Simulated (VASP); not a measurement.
# FePt: energy at fixed spin moment, by functional and volume against the source cell

FePt, P4/mmm (no. 123), 2 atoms in the cell.

| Functional | Volume against the source cell | Cell | Moment at the minimum, by a parabola in the squared moment through the lowest point and its neighbours (muB per cell) | Energy there by the same parabola, against the smallest moment (meV/atom) | Moment left free (muB per cell) | Time (s) |
|---|---|---|---|---|---|---|
| PBE | 1 | as given | 3.30 | -371.3 | 3.26 | 229 |
| PBEsol | 1 | as given | 3.29 | -352.9 | 3.27 | 222 |
| PBE | 1.06 | volume scaled by 1.06 | 3.39 | -453.3 | 3.38 | 276 |
| PBEsol | 1.06 | volume scaled by 1.06 | 3.39 | -435.5 | 3.38 | 230 |

Limits: Only the total moment is fixed, so points can lie on different arrangements of the site moments.

## Input of the first row

INCAR.step1:
```
SYSTEM = FePt
  PREC = Accurate
  ENCUT = 450
  EDIFF = 1E-7
  NELM = 200
  ALGO = Normal
  ISMEAR = 1
  SIGMA = 0.1
  LREAL = .False.
  LASPH = .True.
  LMAXMIX = 4
  LORBIT = 11
  LWAVE = .False.
  LCHARG = .False.
  GGA = PE
  ISPIN = 2
  ISIF = 2
  NUPDOWN = 0.0
  MAGMOM = 0 0
```

INCAR.step2, as INCAR.step1 but for:
```
- NUPDOWN = 0.0
- MAGMOM = 0 0
+ NUPDOWN = 0.5
+ MAGMOM = 0.2525 0.2525
```

INCAR.step3 to INCAR.step9 change the same tags again: MAGMOM = 0.505 0.505, 0.7575 0.7575, 1.01 1.01, 1.2625 1.2625, 1.515 1.515, 1.7675 1.7675, 2.02 2.02; NUPDOWN = 1.01, 1.52, 2.02, 2.52, 3.03, 3.54, 4.04.

INCAR.step10, as INCAR.step9 but for:
```
- NUPDOWN = 4.04
```

KPOINTS:
```
k-points
0
Gamma
  15 15 11
```

POSCAR:
```
FePt
1.0
    2.7235000000      0.0000000000      0.0000000000
    0.0000000000      2.7235000000      0.0000000000
    0.0000000000      0.0000000000      3.7200000000
Pt Fe
1 1
Direct
    0.5000000000      0.5000000000      0.5000000000
    0.0000000000      0.0000000000      0.0000000000
```

Commands (each step's output is kept before the next begins):
```
cat potpaw_PBE.64/Pt/POTCAR potpaw_PBE.64/Fe/POTCAR > POTCAR
cp INCAR.step1 INCAR
mpirun -np 4 vasp_std > vasp.out
rm WAVECAR CHG
cp INCAR.step2 INCAR
mpirun -np 4 vasp_std > vasp.out
rm WAVECAR CHG
cp INCAR.step3 INCAR
mpirun -np 4 vasp_std > vasp.out
rm WAVECAR CHG
cp INCAR.step4 INCAR
mpirun -np 4 vasp_std > vasp.out
rm WAVECAR CHG
cp INCAR.step5 INCAR
mpirun -np 4 vasp_std > vasp.out
rm WAVECAR CHG
cp INCAR.step6 INCAR
mpirun -np 4 vasp_std > vasp.out
rm WAVECAR CHG
cp INCAR.step7 INCAR
mpirun -np 4 vasp_std > vasp.out
rm WAVECAR CHG
cp INCAR.step8 INCAR
mpirun -np 4 vasp_std > vasp.out
rm WAVECAR CHG
cp INCAR.step9 INCAR
mpirun -np 4 vasp_std > vasp.out
rm WAVECAR CHG
cp INCAR.step10 INCAR
mpirun -np 4 vasp_std > vasp.out
```

VASP 6.6.1 took 229 s on 4 cores (Intel Xeon 6975P-C (Granite Rapids)), a shared host.
